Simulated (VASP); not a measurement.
# KLuS2 (R-3m) in VASP: single point with r2SCAN

Aim: the single point of KLuS2 with r2SCAN.

All numbers are computed with VASP 6.6.1; they aren't measurements. Logs are shortened: lines on timing, memory, paths and dates and some standing lists are left out, and cuts for length are marked.

**1. The cell of the first run**

Symmetry: R-3m, No. 166, trigonal system. Conventional cell: a = 3.988 Å, b = 3.988 Å, c = 22.088 Å, α = 90.00°, β = 90.00°, γ = 120.00°. Lu (site symmetry -3m) has 6 S at 2.74 Å within 3.6 Å. Within 4.2 Å of K (site symmetry -3m) lie 6 S at 3.19 Å and 6 K at 3.99 Å. S (site symmetry 3m) has 3 Lu at 2.74 Å and 3 K at 3.19 Å within 3.6 Å.

**2. Single point, r2SCAN**

The input, POSCAR:

```
KLuS2
1.0
    3.9881640000      0.0000000000      0.0000000000
   -1.9940820000      3.4538570000      0.0000000000
   -1.9940820000      1.1512860000      7.3626320000
Lu K S
1 1 2
Direct
    0.5000000000      0.5000000000      0.5000000000
    0.0000000000      0.0000000000      0.0000000000
    0.2336900000      0.7663100000      0.7010700000
    0.7663100000      0.2336900000      0.2989300000
```

The input, INCAR.step1:

```
  PREC = Accurate
  ENCUT = 520
  ISMEAR = -1
  SIGMA = 0.1
  LREAL = False
  LASPH = True
  NELM = 80
  NBANDS = 31
  GGA = PE
  ALGO = Normal
  EDIFF = 1E-4
  LWAVE = True
  LCHARG = False
```

The input, INCAR.step2:

```
  PREC = Accurate
  ENCUT = 520
  EDIFF = 1E-6
  ISMEAR = -1
  SIGMA = 0.1
  LREAL = False
  LASPH = True
  NELM = 80
  ALGO = Normal
  ISIF = 2
  LWAVE = False
  LCHARG = False
  METAGGA = R2SCAN
  LMIXTAU = True
  NBANDS = 31
  ISTART = 1
```

The input, KPOINTS:

```
Automatic mesh
0
Gamma
  8 8 8
```

Potentials or basis: VASP PAW PBE potentials, release 64 (Lu, K_sv, S).

Started as:

```sh
> cat potpaw_PBE.64/Lu/POTCAR potpaw_PBE.64/K_sv/POTCAR potpaw_PBE.64/S/POTCAR > POTCAR
> cp INCAR.step1 INCAR
> mpirun -np 1 vasp_std > vasp.out
> cp INCAR.step2 INCAR
> mpirun -np 1 vasp_std > vasp.out
```

OUTCAR:

```text
PREC = Accurate
   ENCUT = 520
   EDIFF = 1E-6
   ISMEAR = -1
   LREAL = False
   LASPH = True
   NELM = 80
   ISIF = 2
   METAGGA = R2SCAN
   ISTART = 1

 ion  position               nearest neighbor table
   1  0.500  0.500  0.500-   3 2.74   4 2.74   3 2.74   4 2.74   3 2.74   4 2.74
   2  0.000  0.000  0.000-   4 3.19   3 3.19   4 3.19   3 3.19   4 3.19   3 3.19
   3  0.234  0.766  0.701-   1 2.74   1 2.74   1 2.74   2 3.19   2 3.19   2 3.19
   4  0.766  0.234  0.299-   1 2.74   1 2.74   1 2.74   2 3.19   2 3.19   2 3.19

  LATTYP: Found a trigonal (rhomboedric) cell.
 ALAT       =     7.7142843594
 COS(alpha) =     0.8663632694

  Lattice vectors:

 A1 = (   0.0000000000,  -2.3025710000,   7.3626320000)
 A2 = (   1.9940820000,   1.1512860000,   7.3626320000)
 A3 = (  -1.9940820000,   1.1512860000,   7.3626320000)

Analysis of symmetry for initial positions (statically):
=====================================================================
 Subroutine PRICEL returns:
 Original cell was already a primitive cell.

 Routine SETGRP: Setting up the symmetry group for a
 trigonal (rhombohedral) supercell.

 Subroutine GETGRP returns: Found 12 space group operations
 (whereof 12 operations were pure point group operations)
 out of a pool of 12 trial point group operations.

The static configuration has the point symmetry D_3d.

Analysis of symmetry for dynamics (positions and initial velocities):
=====================================================================
 Subroutine PRICEL returns:
 Original cell was already a primitive cell.

 Routine SETGRP: Setting up the symmetry group for a
 trigonal (rhombohedral) supercell.

 Subroutine GETGRP returns: Found 12 space group operations
 (whereof 12 operations were pure point group operations)
 out of a pool of 12 trial point group operations.

The dynamic configuration has the point symmetry D_3d.

 Subroutine INISYM returns: Found 12 space group operations
 (whereof 12 operations are pure point group operations),
 and found     1 'primitive' translations

----------------------------------------------------------------------------------------

                                     Primitive cell

  volume of cell :     101.4169

  direct lattice vectors                    reciprocal lattice vectors
     3.988164000  0.000000000  0.000000000     0.250741945  0.144765692  0.045273658
    -1.994082000  3.453857000  0.000000000     0.000000000  0.289531385 -0.045273678
    -1.994082000  1.151286000  7.362632000     0.000000000  0.000000000  0.135820994

  length of vectors
     3.988164000  3.988168903  7.714283664     0.293050052  0.293049703  0.135820994

  position of ions in fractional coordinates (direct lattice)
     0.500000000  0.500000000  0.500000000
     0.000000000  0.000000000  0.000000000
     0.233690000  0.766310000  0.701070000
     0.766310000  0.233690000  0.298930000

  ion indices of the primitive-cell ions
   primitive index   ion index
                 1           1
                 2           2
                 3           3
                 4           4

----------------------------------------------------------------------------------------

 KPOINTS: Automatic mesh

Automatic generation of k-mesh.
 Grid dimensions read from file:
 generate k-points for:    8    8    8

 Generating k-lattice:

  Cartesian coordinates                     Fractional coordinates (reciprocal lattice)
     0.031342743  0.018095712  0.005659207     0.125000000  0.000000000 -0.000000000
     0.000000000  0.036191423 -0.005659210     0.000000000  0.125000000  0.000000000
     0.000000000  0.000000000  0.016977624     0.000000000  0.000000000  0.125000000

  Length of vectors
     0.036631257  0.036631213  0.016977624

  Shift w.r.t. Gamma in fractional coordinates (k-lattice)
     0.000000000  0.000000000  0.000000000

 Subroutine IBZKPT returns following result:
 ===========================================

 Found     65 irreducible k-points:

 Following reciprocal coordinates:
            Coordinates               Weight
  0.000000  0.000000  0.000000      1.000000
  0.125000  0.000000  0.000000      6.000000
  0.250000  0.000000  0.000000      6.000000
  0.375000  0.000000  0.000000      6.000000
  0.500000  0.000000  0.000000      3.000000
  0.125000  0.125000  0.000000      6.000000
[... 16 lines left out ...]
  0.125000  0.000000  0.125000      6.000000
  0.250000  0.000000  0.125000      6.000000
 [... further k-points ...]
   k-points           NKPTS =     65   k-points in BZ     NKDIM =     65   number of bands    NBANDS=     31
   number of dos      NEDOS =    301   number of ions     NIONS =      4
   total plane-waves  NPLWV =  54000
   dimension x,y,z NGX =    30 NGY =   30 NGZ =   60
   dimension x,y,z NGXF=    60 NGYF=   60 NGZF=  120
   ions per type =               1   1   2
   NGX,Y,Z   is equivalent  to a cutoff of  12.51, 12.51, 12.93 a.u.
   NGXF,Y,Z  is equivalent  to a cutoff of  25.01, 25.01, 25.86 a.u.
 SYSTEM =  unknown system
   PREC   = accura    normal or accurate (medium, high low for compatibility)
   ISTART =      1    job   : 0-new  1-cont  2-samecut
   ICHARG =      0    charge: 1-file 2-atom 10-const
   ISPIN  =      1    spin polarized calculation?
   LNONCOLLINEAR =      F non collinear calculations
   LSORBIT =      F    spin-orbit coupling
   LASPH  =      T    aspherical Exc in radial PAW
   ENCUT  =  520.0 eV  38.22 Ry    6.18 a.u.   7.42  7.42 14.34*2*pi/ulx,y,z
   NELM   =     80;   NELMIN=  2; NELMDL=  0     # of ELM steps
   EDIFF  = 0.1E-05   stopping-criterion for ELM
   LREAL  =      F    real-space projection
   EDIFFG = 0.1E-04   stopping-criterion for IOM
   NSW    =      0    number of steps for IOM
   IBRION =     -1    ionic relax: 0-MD 1-quasi-New 2-CG
   NFREE  =      0    steps in history (QN), initial steepest desc. (CG)
   ISIF   =      2    stress and relaxation
   ISYM   =      2    0-nonsym 1-usesym 2-fastsym
   POTIM  = 0.5000    time-step for ionic-motion
   TEBEG  =    0.0;   TEEND  =   0.0 temperature during run
   PSTRESS=    0.0 pullay stress
   NELECT =      46.0000    total number of electrons
   NUPDOWN=      -1.0000    fix difference up-down
   EMIN   =  10.00;   EMAX   =-10.00  energy-range for DOS
   EFERMI =   0.00;   METHOD = LEGACY
   ISMEAR =    -1;   SIGMA  =   0.10  broadening in eV -4-tet -1-fermi 0-gaus
   EFERMI_NEDOS =   21; number of points for ismear=-14 and -15
   IALGO  =     38    algorithm
   IMIX   =      4    mixing-type and parameters
     AMIX     =   0.40;   BMIX     =  1.00
     AMIX_MAG =   1.60;   BMIX_MAG =  1.00
  volume/ion in A,a.u.               =      25.35       171.10
  Fermi-wavevector in a.u.,A,eV,Ry     =   1.257836  2.376965 21.526470  1.582151
  Thomas-Fermi vector in A             =   2.391475
   LORBIT       =      0    0 simple, 1 ext, 2 COOP (PROOUT), +10 PAW based schemes
   METAGGA = R2SCAN    functional components
   LHFCALC =     F    Hartree Fock is set to
   AEXX    =    0.0000 exact exchange contribution
   IVDW    =     0    specifies the selected vdW correction
   LEPSILON=     F    determine dielectric tensor
   LRPA    =     F    only Hartree local field effects (RPA)
 non-spin polarized calculation
  energy-cutoff  :      520.00
  volume of cell :      101.42
 maximum number of plane-waves:      2769
 NGX is ok and might be reduce to    30
   NGX = 15   NGY = 15   NGZ = 29

 number of electron      46.0000002 magnetization

 Free energy of the ion-electron system (eV)
  ---------------------------------------------------
  ext. energy  EPLUGINS =         0.00000000
  ---------------------------------------------------
  free energy    TOTEN  =       -68.63260844 eV

  energy without entropy =      -68.63260824  energy(sigma->0) =      -68.63260834

 E-fermi :   2.6960     XC(G=0):  -9.7224

 val. band max:        1.2966992474   @ k =   0.0000   0.0000   0.0000
 cond. band min:       4.0483592381   @ k =   0.5000   0.5000   0.0000
 fundamental gap:      2.7516599907
 Fermi energy:         2.6960210721

 k-point     1 :       0.0000    0.0000    0.0000
  band No.  band energies     occupation
      1     -55.3817      2.00000
      2     -28.9839      2.00000
      3     -25.4296      2.00000
      4     -25.3247      2.00000
      5     -25.3246      2.00000
      6     -11.8927      2.00000
[... 23 lines left out ...]
     30       7.4800      0.00000
     31       8.6994      0.00000

 k-point     2 :       0.1250    0.0000    0.0000
  band No.  band energies     occupation
      1     -55.3813      2.00000
      2     -28.9805      2.00000
      3     -25.4260      2.00000
      4     -25.3415      2.00000
      5     -25.3283      2.00000
      6     -11.8661      2.00000
[... 23 lines left out ...]
     30       8.3059      0.00000
     31       8.7581      0.00000

 k-point     3 :       0.2500    0.0000    0.0000
  band No.  band energies     occupation
      1     -55.3804      2.00000
      2     -28.9721      2.00000
      3     -25.4175      2.00000
      4     -25.3815      2.00000
      5     -25.3370      2.00000
      6     -11.8525      2.00000
[... 23 lines left out ...]
     30       7.8864      0.00000
     31       9.1116      0.00000

 k-point     4 :       0.3750    0.0000    0.0000
  band No.  band energies     occupation
      1     -55.3794      2.00000
      2     -28.9637      2.00000
      3     -25.4229      2.00000
      4     -25.4071      2.00000
      5     -25.3458      2.00000
      6     -11.9668      2.00000
[... 23 lines left out ...]
     30       8.7073      0.00000
     31       9.0875      0.00000

 k-point     5 :       0.5000    0.0000    0.0000
  band No.  band energies     occupation
      1     -55.3790      2.00000
      2     -28.9602      2.00000
      3     -25.4385      2.00000
      4     -25.4041      2.00000
      5     -25.3494      2.00000
      6     -12.0126      2.00000
[... 23 lines left out ...]
     30       8.6293      0.00000
     31       9.0665      0.00000
[... 542 lines left out ...]
     30       8.6466      0.00000
     31       9.2410      0.00000

 k-point    22 :       0.0000    0.0000    0.1250
  band No.  band energies     occupation
      1     -55.3817      2.00000
      2     -28.9839      2.00000
      3     -25.4296      2.00000
      4     -25.3247      2.00000
      5     -25.3246      2.00000
      6     -11.9088      2.00000
[... 23 lines left out ...]
     30       7.5473      0.00000
     31       8.6930      0.00000

 k-point    23 :       0.1250    0.0000    0.1250
  band No.  band energies     occupation
      1     -55.3813      2.00000
      2     -28.9805      2.00000
      3     -25.4260      2.00000
      4     -25.3415      2.00000
      5     -25.3283      2.00000
      6     -11.8848      2.00000
[... 23 lines left out ...]
     30       8.5365      0.00000
     31       8.6738      0.00000

 k-point    24 :       0.2500    0.0000    0.1250
  band No.  band energies     occupation
      1     -55.3804      2.00000
      2     -28.9721      2.00000
      3     -25.4175      2.00000
      4     -25.3815      2.00000
      5     -25.3370      2.00000
      6     -11.8473      2.00000
[... 23 lines left out ...]
     30       8.0766      0.00000
     31       8.7794      0.00000

 [... further k-points ...]
[... 5 lines left out ...]
  --------------------------------------------------------------------------------------
  -------------------------------------------------------------------------------------
  Total       -0.9830453     -0.9830486     -1.0002003      0.0000000     -0.0000000      0.0000000
  in kB      -15.5300793    -15.5301302    -15.8010915      0.0000000     -0.0000007      0.0000000
  external PRESSURE =     -15.6204337 kB  Pullay stress =       0.0000000 kB

 VOLUME and BASIS-vectors are now :
 -----------------------------------------------------------------------------
  energy-cutoff  :      520.00
  volume of cell :      101.42
      direct lattice vectors                 reciprocal lattice vectors
     3.988164000  0.000000000  0.000000000     0.250741945  0.144765692  0.045273658
    -1.994082000  3.453857000  0.000000000     0.000000000  0.289531385 -0.045273678
    -1.994082000  1.151286000  7.362632000     0.000000000  0.000000000  0.135820994

 POSITION                                       TOTAL-FORCE (eV/Angst)
 -----------------------------------------------------------------------------------
      0.00000      2.30257      3.68132         0.000000     -0.000000      0.000000
      0.00000      0.00000      0.00000         0.000000      0.000000      0.000000
     -1.99408      3.45386      5.16172         0.000000     -0.000000     -0.234709
      1.99408      1.15129      2.20091        -0.000000      0.000000      0.234709
 -----------------------------------------------------------------------------------
    total drift:                               -0.000000      0.000000      0.000000

  FREE ENERGIE OF THE ION-ELECTRON SYSTEM (eV)
  ---------------------------------------------------
  free  energy   TOTEN  =       -68.6326084365 eV

  energy  without entropy=      -68.6326082438  energy(sigma->0) =      -68.63260834
```

It took 20 min on 1 thread of Oxide Virtual Turin-like, shared host; peak memory 0.36 GiB.

What came out:

```
Free energy            : -68.6326 eV
Pressure               : -1.6 GPa
Largest force          : 0.235 eV/Å
Band gap on the k mesh : 2.75 eV, indirect (least direct gap 3.59 eV)
```

Forces on the atoms (eV/Å):
```
Lu   0.000  0.000  0.000
K    0.000  0.000  0.000
S    0.000  0.000 -0.235
S    0.000  0.000  0.235
```

Caveat: the PAW data sets were made with another functional, which shifts forces and pressure a little; spin-orbit coupling is left out, which moves the levels of the heavy elements.
